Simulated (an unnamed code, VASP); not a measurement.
Two plane-wave programs on PIr2

```
P Ir
1.0
     0.00000    2.85564    2.85564
     2.85564    0.00000    2.85564
     2.85564    2.85564    0.00000
P Ir
1 2
Cartesian
  0.0000 0.0000 0.0000
  1.4278 1.4278 1.4278
  4.2835 4.2835 4.2835
```

Alike in both runs: task single point; functional PBEsol; k mesh 14 × 14 × 14; occupations gaussian, width 0.1 eV; no spin polarisation.

```csv
,VASP,unnamed code
version,VASP 6.6.1,unnamed code
potentials or method,"VASP PAW PBE potentials, release 64 (P, Ir), cutoff 520 eV","scalar-relativistic, plane waves, PAW"
valence electrons in the cell,23,39
```

The unnamed code gave:

* gap on the k mesh at the Fermi level (eV): none
* pressure (GPa): -23.0

**Question.** What did VASP give for the same quantities?

**Answer.** gap on the k mesh at the Fermi level (eV): none; pressure (GPa): -22.3.

VASP's potentials were made for PBE, not for PBEsol. A gap of «none» marks a metal or a gap that the smearing closes. VASP's potentials hold 23 valence electrons a cell and the unnamed code's 39, so a difference there can come from the potentials and not from the codes.

Neither program's run includes spin-orbit coupling.

Cost of the runs:

- unnamed code: 10 s of wall time on 1 thread of an Intel Xeon at 2.5 GHz (Skylake/Cascade Lake), started by `dft run input.yaml --threads 1 --pin off --max-ram 2560MiB --backend cpu --events-out ev --progress --plain --runs-dir out`.

Each run was timed once on a shared host, so it is rough. A time includes anything else that the run computed. The unnamed code was a development build.
